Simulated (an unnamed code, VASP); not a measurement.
# Cu2O (Cuprite): VASP beside the unnamed code, part 2 of 3

Aim: how closely do two programs agree when they are given the same cell, functional and k mesh? The cell is taken from a series of runs on this material, whose earlier steps may have relaxed, scaled, displaced or heated it; both programs get it as it stands.

VASP 6.6.1 and the unnamed code.

So far: Set-up; VASP: zone-centre phonons, LDA.

**2. VASP: zone-centre phonons, LDA (continued)**

Level of this step: LDA, no spin polarisation; plane waves and PAW (O, Cu) (VASP).

OUTCAR, selected parts (step 2):

```text
ion  position               nearest neighbor table
   1  0.000  0.000  0.000-   3 1.80   4 1.80   5 1.80   6 1.80
   2  0.500  0.500  0.500-   3 1.80   4 1.80   5 1.80   6 1.80
   3  0.250  0.250  0.250-   1 1.80   2 1.80
   4  0.250  0.750  0.750-   1 1.80   2 1.80
   5  0.750  0.750  0.250-   1 1.80   2 1.80
   6  0.750  0.250  0.750-   1 1.80   2 1.80

  LATTYP: Found a simple cubic cell.
 ALAT       =     4.1508658876

 Subroutine GETGRP returns: Found 48 space group operations
 (whereof 24 operations were pure point group operations)

The static configuration has the point symmetry T_d .
 The point group associated with its full space group is O_h .

 Found     35 irreducible k-points:

   k-points           NKPTS =     35   k-points in BZ     NKDIM =     35   number of bands    NBANDS=     34

   dimension x,y,z NGX =    36 NGY =   36 NGZ =   36
   dimension x,y,z NGXF=    72 NGYF=   72 NGZF=   72

   ENCUT  =  600.0 eV  44.10 Ry    6.64 a.u.   8.29  8.29  8.29*2*pi/ulx,y,z

   NELECT =      56.0000    total number of electrons

 k-points in reciprocal lattice and weights: Automatic mesh
   0.00000000  0.00000000  0.00000000       0.002
   0.12500000  0.00000000  0.00000000       0.012
   0.25000000  0.00000000  0.00000000       0.012
   0.37500000  0.00000000  0.00000000       0.012
   0.50000000  0.00000000  0.00000000       0.006
   0.12500000  0.12500000  0.00000000       0.023
   0.25000000  0.12500000  0.00000000       0.047
   0.37500000  0.12500000  0.00000000       0.047
   0.50000000  0.12500000  0.00000000       0.023
[...]
0.50000000  0.50000000  0.37500000       0.012
   0.50000000  0.50000000  0.50000000       0.002

 average (electrostatic) potential at core
       1 -72.5554       2 -72.5554       3 -66.3648       4 -66.3648       5 -66.3648
       6 -66.3648

  Total        1.2615471      1.2615471      1.2615471     -0.0000000      0.0000000     -0.0000000
  in kB       28.2616771     28.2616771     28.2616771     -0.0000000      0.0000000     -0.0000000
  external PRESSURE =      28.2616771 kB  Pullay stress =       0.0000000 kB

  energy-cutoff  :      600.00
  volume of cell :       71.52
[...]
2    -0.35192     0.87563    -0.35192
    3     0.35192    -0.35192     0.87563

 Eigenvectors and eigenvalues of the dynamical matrix
 ----------------------------------------------------

   1 f  =   21.353259 THz   134.166483 2PiTHz  712.268052 cm-1    88.309944 meV
             X         Y         Z           dx          dy          dz
      0.000000  0.000000  0.000000    -0.348403    0.326615   -0.387404
      2.075433  2.075433  2.075433    -0.348403    0.326615   -0.387404
      1.037716  1.037716  1.037716     0.101031    0.080721    0.102204
      1.037716  3.113149  3.113149     0.074128   -0.073472   -0.051989
      3.113149  3.113149  1.037716    -0.070423   -0.090733    0.092562
      3.113149  1.037716  3.113149     0.245582   -0.244926    0.246755

   2 f  =   21.353259 THz   134.166483 2PiTHz  712.268052 cm-1    88.309944 meV
             X         Y         Z           dx          dy          dz
      0.000000  0.000000  0.000000     0.335112   -0.204127   -0.473472
      2.075433  2.075433  2.075433     0.335112   -0.204127   -0.473472
      1.037716  1.037716  1.037716     0.065705    0.081929    0.090033
      1.037716  3.113149  3.113149    -0.234182    0.230241    0.238344
      3.113149  3.113149  1.037716    -0.143841   -0.127616    0.148004
      3.113149  1.037716  3.113149    -0.024636    0.020695   -0.000308

   3 f  =   21.353259 THz   134.166483 2PiTHz  712.268052 cm-1    88.309944 meV
             X         Y         Z           dx          dy          dz
      0.000000  0.000000  0.000000     0.380078    0.479373    0.062339
      2.075433  2.075433  2.075433     0.380078    0.479373    0.062339
      1.037716  1.037716  1.037716    -0.215415   -0.218402   -0.205855
      1.037716  3.113149  3.113149     0.024332   -0.050191   -0.037643
      3.113149  3.113149  1.037716    -0.187825   -0.190813    0.174514
      3.113149  1.037716  3.113149    -0.003258   -0.022601    0.006302

   4 f  =   17.424407 THz   109.480779 2PiTHz  581.215659 cm-1    72.061525 meV
             X         Y         Z           dx          dy          dz
      0.000000  0.000000  0.000000     0.449074   -0.001030   -0.546197
      2.075433  2.075433  2.075433    -0.449074    0.001030    0.546197
      1.037716  1.037716  1.037716    -0.000000    0.000000    0.000000
      1.037716  3.113149  3.113149    -0.000000    0.000000    0.000000
      3.113149  3.113149  1.037716    -0.000000    0.000000   -0.000000
      3.113149  1.037716  3.113149    -0.000000   -0.000000    0.000000

   5 f  =   17.424407 THz   109.480779 2PiTHz  581.215659 cm-1    72.061525 meV
             X         Y         Z           dx          dy          dz
      0.000000  0.000000  0.000000    -0.541622    0.090497   -0.445483
      2.075433  2.075433  2.075433     0.541622   -0.090497    0.445483
      1.037716  1.037716  1.037716     0.000000    0.000000    0.000000
      1.037716  3.113149  3.113149     0.000000    0.000000   -0.000000
      3.113149  3.113149  1.037716    -0.000000   -0.000000   -0.000000
      3.113149  1.037716  3.113149     0.000000    0.000000    0.000000

   6 f  =   17.424407 THz   109.480779 2PiTHz  581.215659 cm-1    72.061525 meV
             X         Y         Z           dx          dy          dz
      0.000000  0.000000  0.000000    -0.070552   -0.701291   -0.056684
      2.075433  2.075433  2.075433     0.070552    0.701291    0.056684
      1.037716  1.037716  1.037716    -0.000000   -0.000000   -0.000000
      1.037716  3.113149  3.113149    -0.000000    0.000000    0.000000
      3.113149  3.113149  1.037716     0.000000   -0.000000    0.000000
      3.113149  1.037716  3.113149     0.000000   -0.000000   -0.000000

   7 f  =   11.819924 THz    74.266772 2PiTHz  394.270220 cm-1    48.883255 meV
             X         Y         Z           dx          dy          dz
      0.000000  0.000000  0.000000     0.000000   -0.000000   -0.000000
      2.075433  2.075433  2.075433    -0.000000    0.000000   -0.000000
      1.037716  1.037716  1.037716     0.288675    0.288675    0.288675
      1.037716  3.113149  3.113149     0.288675   -0.288675   -0.288675
      3.113149  3.113149  1.037716    -0.288675   -0.288675    0.288675
      3.113149  1.037716  3.113149    -0.288675    0.288675   -0.288675

   8 f  =    4.454882 THz    27.990848 2PiTHz  148.598863 cm-1    18.423903 meV
             X         Y         Z           dx          dy          dz
      0.000000  0.000000  0.000000     0.179875    0.181042   -0.005913
      2.075433  2.075433  2.075433     0.179875    0.181042   -0.005913
      1.037716  1.037716  1.037716     0.176828    0.175032    0.462897
      1.037716  3.113149  3.113149    -0.270897   -0.284828    0.003038
      3.113149  3.113149  1.037716     0.191946    0.190149   -0.459805
      3.113149  1.037716  3.113149    -0.286014   -0.269710    0.000055

   9 f  =    4.454882 THz    27.990848 2PiTHz  148.598863 cm-1    18.423903 meV
             X         Y         Z           dx          dy          dz
      0.000000  0.000000  0.000000     0.018674   -0.010244    0.254386
      2.075433  2.075433  2.075433     0.018674   -0.010244    0.254386
      1.037716  1.037716  1.037716     0.307198    0.351725   -0.055743
      1.037716  3.113149  3.113149    -0.316964    0.303985   -0.103483
      3.113149  3.113149  1.037716    -0.343154   -0.298627   -0.077293
      3.113149  1.037716  3.113149     0.333388   -0.346367   -0.029552

  10 f  =    4.454882 THz    27.990848 2PiTHz  148.598863 cm-1    18.423903 meV
             X         Y         Z           dx          dy          dz
      0.000000  0.000000  0.000000     0.180173   -0.179680   -0.020462
      2.075433  2.075433  2.075433     0.180173   -0.179680   -0.020462
      1.037716  1.037716  1.037716    -0.302949    0.251139    0.005981
      1.037716  3.113149  3.113149     0.208725   -0.209484   -0.454642
      3.113149  3.113149  1.037716    -0.250637    0.303451    0.004720
      3.113149  1.037716  3.113149     0.156413   -0.157172    0.465343

  11 f  =    2.567851 THz    16.134283 2PiTHz   85.654286 cm-1    10.619773 meV
             X         Y         Z           dx          dy          dz
      0.000000  0.000000  0.000000     0.000000   -0.000000    0.000000
      2.075433  2.075433  2.075433     0.000000   -0.000000    0.000000
      1.037716  1.037716  1.037716    -0.046894   -0.327766    0.374660
      1.037716  3.113149  3.113149    -0.046894    0.327766   -0.374660
      3.113149  3.113149  1.037716     0.046894    0.327766    0.374660
      3.113149  1.037716  3.113149     0.046894   -0.327766   -0.374660

  12 f  =    2.567851 THz    16.134283 2PiTHz   85.654286 cm-1    10.619773 meV
             X         Y         Z           dx          dy          dz
      0.000000  0.000000  0.000000     0.000000    0.000000    0.000000
      2.075433  2.075433  2.075433     0.000000    0.000000    0.000000
      1.037716  1.037716  1.037716     0.405546   -0.243385   -0.162162
      1.037716  3.113149  3.113149     0.405546    0.243385    0.162162
      3.113149  3.113149  1.037716    -0.405546    0.243385   -0.162162
      3.113149  1.037716  3.113149    -0.405546   -0.243385    0.162162

  13 f  =    1.894272 THz    11.902063 2PiTHz   63.186119 cm-1     7.834077 meV
             X         Y         Z           dx          dy          dz
      0.000000  0.000000  0.000000    -0.000000   -0.000000   -0.000000
      2.075433  2.075433  2.075433    -0.000000   -0.000000   -0.000000
      1.037716  1.037716  1.037716    -0.165218   -0.321882    0.487100
      1.037716  3.113149  3.113149     0.165218    0.162346    0.002872
      3.113149  3.113149  1.037716    -0.324753   -0.162346   -0.487100
      3.113149  1.037716  3.113149     0.324753    0.321882   -0.002872
    [... 43 further lines ...]
      3.113149  3.113149  1.037716    -0.130705   -0.386045   -0.233619
      3.113149  1.037716  3.113149    -0.129686   -0.385167   -0.234497

 MACROSCOPIC STATIC DIELECTRIC TENSOR IONIC CONTRIBUTION
 ------------------------------------------------------
           1.167175     0.000000     0.000000
           0.000000     1.167175    -0.000000
           0.000000    -0.000000     1.167175
 ------------------------------------------------------

 ELASTIC MODULI CONTR FROM IONIC RELAXATION (kBar)
 Direction    XX          YY          ZZ          XY          YZ          ZX
 --------------------------------------------------------------------------------
 XX          -0.0000      0.0000      0.0000      0.0000      0.0000      0.0000
 YY           0.0000     -0.0000      0.0000      0.0000      0.0000     -0.0000
 ZZ           0.0000      0.0000     -0.0000      0.0000      0.0000      0.0000
 XY           0.0000      0.0000      0.0000   -920.6937      0.0000     -0.0000
 YZ           0.0000      0.0000      0.0000      0.0000   -920.6937      0.0000
 ZX           0.0000     -0.0000      0.0000     -0.0000      0.0000   -920.6937
 --------------------------------------------------------------------------------

 PIEZOELECTRIC TENSOR IONIC CONTR  for field in x, y, z        (C/m^2)
          XX          YY          ZZ          XY          YZ          ZX
  --------------------------------------------------------------------------------
  x    -0.00000     0.00000     0.00000    -0.00000     0.00000     0.00000
  y    -0.00000     0.00000     0.00000    -0.00000    -0.00000     0.00000
  z     0.00000     0.00000     0.00000    -0.00000     0.00000     0.00000
```

With a direct gap this small, the dielectric response converges slowly with the mesh, so tensor and charges are uncertain; a mesh that holds the point of the least gap tends to give too large a tensor.

[end of part 2 of 3]

[Lines on the potential files, build, host, timing and source positions are cut from VASP's logs without a mark.]

[Logs are printed without paths, hosts, clocks, repeated set-up lines and the standing remarks that a program may print on its own settings, such as how far it seeks lower states.]

[Hosts, paths, dates, database ids (printed as entryN), source tags and the programs' standing remarks are cut or masked in the printed files.]

[VASP runs that did not converge can be left out without a line of their own.]
